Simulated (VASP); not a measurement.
# BW2 (I4/mcm) in VASP: further runs

Runs on BW2. Level: r2SCAN. Tasks: single point.

Everything below comes from runs of VASP 6.6.1. Logs are shortened: lines on timing, memory, paths and dates and some standing lists are left out, and cuts for length are marked.

### 1 The cell of the first run

It takes space group I4/mcm (No. 140, tetragonal). Conventional cell: a = 5.565 Å, b = 5.565 Å, c = 4.756 Å, α = 90.00°, β = 90.00°, γ = 90.00°. Within 3.1 Å of B (site symmetry 422) lie 2 B at 2.38 Å and 8 W at 2.38 Å. Within 3.1 Å of W (site symmetry m2m) lie 4 B at 2.38 Å and 11 W at 2.68 to 3.04 Å.

### 2 Single point, r2SCAN

POSCAR

```
BW2
1.0
   -2.7826032227      2.7826032227      2.3777503437
    2.7826032227     -2.7826032227      2.3777503437
    2.7826032227      2.7826032227     -2.3777503437
B W
2 4
Direct
    0.2500000000      0.2500000000      0.0000000000
    0.7500000000      0.7500000000      0.0000000000
    0.6700771544      0.1700771544      0.8401543089
    0.1700771544      0.3299228456      0.5000000000
    0.3299228456      0.8299228456      0.1598456911
    0.8299228456      0.6700771544      0.5000000000
```

INCAR.step1

```
  PREC = Accurate
  ENCUT = 520
  ISMEAR = -1
  SIGMA = 0.1
  LREAL = F
  LASPH = T
  NELM = 80
  NBANDS = 40
  GGA = PE
  ALGO = Normal
  EDIFF = 1E-4
  LWAVE = T
  LCHARG = F
```

INCAR.step2

```
  PREC = Accurate
  ENCUT = 520
  EDIFF = 1E-7
  ISMEAR = -1
  SIGMA = 0.1
  LREAL = F
  LASPH = T
  NELM = 80
  ALGO = Normal
  ISIF = 2
  LWAVE = F
  LCHARG = F
  METAGGA = R2SCAN
  LMIXTAU = T
  NBANDS = 40
  ISTART = 1
```

KPOINTS

```
regular mesh
0
Gamma
  8 8 8
```

Potentials or basis: VASP PAW PBE potentials, release 64 (B, W_sv).

Started as:

```bash
> cat potpaw_PBE.64/B/POTCAR potpaw_PBE.64/W_sv/POTCAR > POTCAR
> cp INCAR.step1 INCAR
> mpirun -np 1 vasp_std > vasp.out
> cp INCAR.step2 INCAR
> mpirun -np 1 vasp_std > vasp.out
```

OUTCAR:

```text
PREC = Accurate
   ENCUT = 520
   EDIFF = 1E-7
   ISMEAR = -1
   LREAL = F
   LASPH = T
   NELM = 80
   ISIF = 2
   METAGGA = R2SCAN
   ISTART = 1

 ion  position               nearest neighbor table
   1  0.250  0.250  0.000-   3 2.38   5 2.38   4 2.38   6 2.38   4 2.38   6 2.38   5 2.38   3 2.38

   2  0.750  0.750  0.000-   3 2.38   5 2.38   4 2.38   6 2.38   6 2.38   4 2.38   3 2.38   5 2.38

   3  0.670  0.170  0.840-   1 2.38   2 2.38   1 2.38   2 2.38   5 2.68   5 2.69   5 2.69   4 2.92
                             6 2.92   6 2.92   4 2.92   4 3.04   6 3.04   6 3.04   4 3.04
   4  0.170  0.330  0.500-   2 2.38   1 2.38   1 2.38   2 2.38   6 2.68   6 2.69   6 2.69   5 2.92
                             3 2.92   5 2.92   3 2.92   3 3.04   5 3.04   5 3.04   3 3.04
   5  0.330  0.830  0.160-   1 2.38   2 2.38   1 2.38   2 2.38   3 2.68   3 2.69   3 2.69   6 2.92
                             4 2.92   6 2.92   4 2.92   6 3.04   4 3.04   4 3.04   6 3.04
   6  0.830  0.670  0.500-   1 2.38   2 2.38   2 2.38   1 2.38   4 2.68   4 2.69   4 2.69   5 2.92
                             3 2.92   5 2.92   3 2.92   3 3.04   5 3.04   3 3.04   5 3.04

  LATTYP: Found a body centered tetragonal cell.
 ALAT       =     5.5652064454
 C/A-ratio  =     0.8545057104

  Lattice vectors:

 A1 = (  -2.7826032227,   2.7826032227,   2.3777503437)
 A2 = (   2.7826032227,  -2.7826032227,   2.3777503437)
 A3 = (   2.7826032227,   2.7826032227,  -2.3777503437)

Analysis of symmetry for initial positions (statically):
=====================================================================
 Subroutine PRICEL returns:
 Original cell was already a primitive cell.

 Routine SETGRP: Setting up the symmetry group for a
 body centered tetragonal supercell.

 Subroutine GETGRP returns: Found 16 space group operations
 (whereof  8 operations were pure point group operations)
 out of a pool of 16 trial point group operations.

The static configuration has the point symmetry C_4h.
 The point group associated with its full space group is D_4h.

Analysis of symmetry for dynamics (positions and initial velocities):
=====================================================================
 Subroutine PRICEL returns:
 Original cell was already a primitive cell.

 Routine SETGRP: Setting up the symmetry group for a
 body centered tetragonal supercell.

 Subroutine GETGRP returns: Found 16 space group operations
 (whereof  8 operations were pure point group operations)
 out of a pool of 16 trial point group operations.

The dynamic configuration has the point symmetry C_4h.
 The point group associated with its full space group is D_4h.

 Subroutine INISYM returns: Found 16 space group operations
 (whereof  8 operations are pure point group operations),
 and found     1 'primitive' translations

----------------------------------------------------------------------------------------

                                     Primitive cell

  volume of cell :      73.6425

  direct lattice vectors                    reciprocal lattice vectors
    -2.782603223  2.782603223  2.377750344     0.000000000  0.179687853  0.210282800
     2.782603223 -2.782603223  2.377750344     0.179687853  0.000000000  0.210282800
     2.782603223  2.782603223 -2.377750344     0.179687853  0.179687853  0.000000000

  length of vectors
     4.597766641  4.597766641  4.597766641     0.276598230  0.276598230  0.254116999

  position of ions in fractional coordinates (direct lattice)
     0.250000000  0.250000000  0.000000000
     0.750000000  0.750000000  0.000000000
     0.670077154  0.170077154  0.840154309
     0.170077154  0.329922846  0.500000000
     0.329922846  0.829922846  0.159845691
     0.829922846  0.670077154  0.500000000

  ion indices of the primitive-cell ions
   primitive index   ion index
                 1           1
                 2           2
                 3           3
                 4           4
                 5           5
                 6           6

----------------------------------------------------------------------------------------

 KPOINTS: regular mesh

Automatic generation of k-mesh.
 Grid dimensions read from file:
 generate k-points for:    8    8    8

 Generating k-lattice:

  Cartesian coordinates                     Fractional coordinates (reciprocal lattice)
     0.000000000  0.022460982  0.026285350     0.125000000 -0.000000000  0.000000000
     0.022460982  0.000000000  0.026285350    -0.000000000  0.125000000  0.000000000
     0.022460982  0.022460982  0.000000000     0.000000000  0.000000000  0.125000000

  Length of vectors
     0.034574779  0.034574779  0.031764625

  Shift w.r.t. Gamma in fractional coordinates (k-lattice)
     0.000000000  0.000000000  0.000000000

 Subroutine IBZKPT returns following result:
 ===========================================

 Found     59 irreducible k-points:

 Following reciprocal coordinates:
            Coordinates               Weight
  0.000000  0.000000  0.000000      1.000000
  0.125000 -0.000000  0.000000      8.000000
  0.250000 -0.000000  0.000000      8.000000
  0.375000 -0.000000  0.000000      8.000000
  0.500000 -0.000000  0.000000      4.000000
  0.125000  0.125000  0.000000      8.000000
[... 16 lines left out ...]
  0.250000  0.125000  0.125000     16.000000
  0.375000  0.125000  0.125000      8.000000
 [... further k-points ...]
   k-points           NKPTS =     59   k-points in BZ     NKDIM =     59   number of bands    NBANDS=     40
   number of dos      NEDOS =    301   number of ions     NIONS =      6
   total plane-waves  NPLWV =  46656
   dimension x,y,z NGX =    36 NGY =   36 NGZ =   36
   dimension x,y,z NGXF=    72 NGYF=   72 NGZF=   72
   ions per type =               2   4
   NGX,Y,Z   is equivalent  to a cutoff of  13.02, 13.02, 13.02 a.u.
   NGXF,Y,Z  is equivalent  to a cutoff of  26.03, 26.03, 26.03 a.u.
 SYSTEM =  unknown system
   PREC   = accura    normal or accurate (medium, high low for compatibility)
   ISTART =      1    job   : 0-new  1-cont  2-samecut
   ICHARG =      0    charge: 1-file 2-atom 10-const
   ISPIN  =      1    spin polarized calculation?
   LNONCOLLINEAR =      F non collinear calculations
   LSORBIT =      F    spin-orbit coupling
   LASPH  =      T    aspherical Exc in radial PAW
   ENCUT  =  520.0 eV  38.22 Ry    6.18 a.u.   8.55  8.55  8.55*2*pi/ulx,y,z
   NELM   =     80;   NELMIN=  2; NELMDL=  0     # of ELM steps
   EDIFF  = 0.1E-06   stopping-criterion for ELM
   LREAL  =      F    real-space projection
   EDIFFG = 0.1E-05   stopping-criterion for IOM
   NSW    =      0    number of steps for IOM
   IBRION =     -1    ionic relax: 0-MD 1-quasi-New 2-CG
   NFREE  =      0    steps in history (QN), initial steepest desc. (CG)
   ISIF   =      2    stress and relaxation
   ISYM   =      2    0-nonsym 1-usesym 2-fastsym
   POTIM  = 0.5000    time-step for ionic-motion
   TEBEG  =    0.0;   TEEND  =   0.0 temperature during run
   PSTRESS=    0.0 pullay stress
   NELECT =      62.0000    total number of electrons
   NUPDOWN=      -1.0000    fix difference up-down
   EMIN   =  10.00;   EMAX   =-10.00  energy-range for DOS
   EFERMI =   0.00;   METHOD = LEGACY
   ISMEAR =    -1;   SIGMA  =   0.10  broadening in eV -4-tet -1-fermi 0-gaus
   EFERMI_NEDOS =   21; number of points for ismear=-14 and -15
   IALGO  =     38    algorithm
   IMIX   =      4    mixing-type and parameters
     AMIX     =   0.40;   BMIX     =  1.00
     AMIX_MAG =   1.60;   BMIX_MAG =  1.00
  volume/ion in A,a.u.               =      12.27        82.83
  Fermi-wavevector in a.u.,A,eV,Ry     =   1.545833  2.921200 32.512460  2.389598
  Thomas-Fermi vector in A             =   2.651155
   LORBIT       =      0    0 simple, 1 ext, 2 COOP (PROOUT), +10 PAW based schemes
   METAGGA = R2SCAN    functional components
   LHFCALC =     F    Hartree Fock is set to
   AEXX    =    0.0000 exact exchange contribution
   IVDW    =     0    specifies the selected vdW correction
   LEPSILON=     F    determine dielectric tensor
   LRPA    =     F    only Hartree local field effects (RPA)
 non-spin polarized calculation
  energy-cutoff  :      520.00
  volume of cell :       73.64
 maximum number of plane-waves:      1999
 NGX is ok and might be reduce to    36
   NGX = 17   NGY = 17   NGZ = 17

 number of electron      62.0000001 magnetization

 Free energy of the ion-electron system (eV)
  ---------------------------------------------------
  ext. energy  EPLUGINS =         0.00000000
  ---------------------------------------------------
  free energy    TOTEN  =      -221.68558158 eV

  energy without entropy =     -221.58027180  energy(sigma->0) =     -221.63292669

 E-fermi :  11.4128     XC(G=0): -14.9550

 val. band max:       11.4091583052   @ k =  -0.1250   0.1250   0.1250
 cond. band min:      11.4141366880   @ k =  -0.1250   0.2500   0.1250
 fundamental gap:      0.0049783828
 Fermi energy:        11.4128471473

 k-point     1 :       0.0000    0.0000    0.0000
  band No.  band energies     occupation
      1     -64.7512      2.00000
      2     -64.6555      2.00000
      3     -64.5756      2.00000
      4     -64.5756      2.00000
      5     -28.6828      2.00000
      6     -28.6593      2.00000
[... 32 lines left out ...]
     39      17.3645      0.00000
     40      17.5751      0.00000

 k-point     2 :       0.1250   -0.0000    0.0000
  band No.  band energies     occupation
      1     -64.7441      2.00000
      2     -64.6542      2.00000
      3     -64.5807      2.00000
      4     -64.5792      2.00000
      5     -28.7194      2.00000
      6     -28.6918      2.00000
[... 32 lines left out ...]
     39      16.7549      0.00000
     40      17.2569      0.00000

 k-point     3 :       0.2500   -0.0000    0.0000
  band No.  band energies     occupation
      1     -64.7243      2.00000
      2     -64.6506      2.00000
      3     -64.5948      2.00000
      4     -64.5888      2.00000
      5     -28.7740      2.00000
      6     -28.7502      2.00000
[... 32 lines left out ...]
     39      16.1026      0.00000
     40      16.6904      0.00000

 k-point     4 :       0.3750   -0.0000    0.0000
  band No.  band energies     occupation
      1     -64.6960      2.00000
      2     -64.6494      2.00000
      3     -64.6118      2.00000
      4     -64.6018      2.00000
      5     -28.8103      2.00000
      6     -28.7972      2.00000
[... 32 lines left out ...]
     39      15.8865      0.00000
     40      16.0461      0.00000
[... 772 lines left out ...]
     39      16.0702      0.00000
     40      16.6009      0.00000

 k-point    23 :       0.2500    0.1250    0.1250
  band No.  band energies     occupation
      1     -64.6906      2.00000
      2     -64.6489      2.00000
      3     -64.6176      2.00000
      4     -64.6019      2.00000
      5     -28.7797      2.00000
      6     -28.7400      2.00000
[... 32 lines left out ...]
     39      15.7033      0.00000
     40      16.0159      0.00000

 k-point    24 :       0.3750    0.1250    0.1250
  band No.  band energies     occupation
      1     -64.6641      2.00000
      2     -64.6641      2.00000
      3     -64.6155      2.00000
      4     -64.6155      2.00000
      5     -28.7683      2.00000
      6     -28.7683      2.00000
[... 32 lines left out ...]
     39      15.9121      0.00000
     40      15.9121      0.00000

 [... further k-points ...]

------------------------ aborting loop because EDIFF is reached ----------------------------------------

  FORCE on cell =-STRESS in cart. coord.  units (eV):
  Direction    XX          YY          ZZ          XY          YZ          ZX
  --------------------------------------------------------------------------------------
  -------------------------------------------------------------------------------------
  Total        0.3961606      0.3961606      0.3993713      0.0000000      0.0000000      0.0000000
  in kB        8.6189245      8.6189245      8.6887763      0.0000000      0.0000000      0.0000000
  external PRESSURE =       8.6422084 kB  Pullay stress =       0.0000000 kB

 VOLUME and BASIS-vectors are now :
 -----------------------------------------------------------------------------
  energy-cutoff  :      520.00
  volume of cell :       73.64
      direct lattice vectors                 reciprocal lattice vectors
    -2.782603223  2.782603223  2.377750344     0.000000000  0.179687853  0.210282800
     2.782603223 -2.782603223  2.377750344     0.179687853  0.000000000  0.210282800
     2.782603223  2.782603223 -2.377750344     0.179687853  0.179687853  0.000000000

 POSITION                                       TOTAL-FORCE (eV/Angst)
 -----------------------------------------------------------------------------------
      0.00000      0.00000      1.18888        -0.000000      0.000000      0.000000
      0.00000      0.00000      3.56663        -0.000000      0.000000      0.000000
      0.94651      3.72912     -0.00000         0.003971      0.003971     -0.000000
      1.83609      0.94651      0.00000        -0.003971      0.003971      0.000000
      1.83609     -0.94651      2.37775        -0.003971     -0.003971      0.000000
      0.94651      1.83609      2.37775         0.003971     -0.003971     -0.000000
 -----------------------------------------------------------------------------------
    total drift:                               -0.000000     -0.000000      0.000000

  FREE ENERGIE OF THE ION-ELECTRON SYSTEM (eV)
  ---------------------------------------------------
  free  energy   TOTEN  =      -221.6855815799 eV

  energy  without entropy=     -221.5802717952  energy(sigma->0) =     -221.63292669
```

Wall time 5.4 min (1 thread of Intel Xeon 6975P-C (Granite Rapids), shared host); peak memory 0.29 GiB.

What came out:

| Quantity | Value |
| --- | --- |
| Free energy | -221.6856 eV |
| Pressure | 0.9 GPa |
| Largest force | 0.006 eV/Å |
| Band gap on the k mesh | zero (bands 31 and 32 overlap by 1.09 eV) |

Forces on the atoms (eV/Å):
```
B    0.000  0.000  0.000
B    0.000  0.000  0.000
W    0.004  0.004  0.000
W   -0.004  0.004  0.000
W   -0.004 -0.004  0.000
W    0.004 -0.004  0.000
```

Caveat: the PAW data sets were made with another functional, which shifts forces and pressure a little; spin-orbit coupling is left out, which moves the levels of the heavy elements.

### 3 Single point, r2SCAN

This run uses another cell than the first one, of 11.54 Å³/atom.

POSCAR

```
BW2
1.0
   -2.7257994600      2.7257994600      2.3292112100
    2.7257994600     -2.7257994600      2.3292112100
    2.7257994600      2.7257994600     -2.3292112100
B W
2 4
Direct
    0.2500000000      0.2500000000      0.0000000000
    0.7500000000      0.7500000000      0.0000000000
    0.6695130682      0.1695130682      0.8390261363
    0.1695130682      0.3304869318      0.5000000000
    0.3304869318      0.8304869318      0.1609738637
    0.8304869318      0.6695130682      0.5000000000
```

INCAR.step1

```
SYSTEM = BW2
PREC = Accurate
ENCUT = 520
ISMEAR = -1
SIGMA = 0.1
LREAL = .False.
LASPH = .True.
NELM = 80
NBANDS = 40
GGA = PE
ALGO = Normal
EDIFF = 1E-4
LWAVE = .True.
LCHARG = .False.
```

INCAR.step2

```
SYSTEM = BW2
PREC = Accurate
ENCUT = 520
EDIFF = 1E-6
ISMEAR = -1
SIGMA = 0.1
LREAL = .False.
LASPH = .True.
NELM = 80
ALGO = Normal
ISIF = 2
LWAVE = .False.
LCHARG = .False.
METAGGA = R2SCAN
LMIXTAU = .True.
NBANDS = 40
ISTART = 1
```

KPOINTS

```
Automatic mesh
0
Gamma
  9 9 9
  0 0 0
```

Potentials or basis: VASP PAW PBE potentials, release 64 (B, W_sv).

Started as:

```bash
> cat potpaw_PBE.64/B/POTCAR potpaw_PBE.64/W_sv/POTCAR > POTCAR
> cp INCAR.step1 INCAR
> mpirun -np 1 vasp_std > vasp.out
> cp INCAR.step2 INCAR
> mpirun -np 1 vasp_std > vasp.out
```

Wall time 5.3 min (1 thread of Intel Xeon 6975P-C (Granite Rapids), shared host); peak memory 0.31 GiB.

Results (log left out):

- Free energy: -221.3421 eV
- Pressure: 25.4 GPa
- Largest force: 0.011 eV/Å
- Band gap on the k mesh: zero (bands 31 and 32 overlap by 1.27 eV)

Forces in eV/Å, atoms in the order of the input:
```
B    0.000  0.000  0.000
B    0.000  0.000  0.000
W    0.008  0.008  0.000
W   -0.008  0.008  0.000
W   -0.008 -0.008  0.000
W    0.008 -0.008  0.000
```

Stress tensor (GPa, compression positive):
```
25.26  0.00  0.00
 0.00 25.26  0.00
 0.00  0.00 25.70
```

Levels at points of the mesh, in eV from the Fermi level:
| k point | band 28 | band 29 | band 30 | band 31 | band 32 | band 33 | band 34 | band 35 |
| --- | --- | --- | --- | --- | --- | --- | --- | --- |
| (0.00, 0.00, 0.00) | -3.08 | -1.73 | -1.24 | -0.01 | 0.94 | 0.94 | 1.67 | 2.72 |

Caveat: the cell stands under pressure; the PAW data sets were made with another functional, which shifts forces and pressure a little; spin-orbit coupling is left out, which moves the levels of the heavy elements.

(Continued in part 2 of 2.)
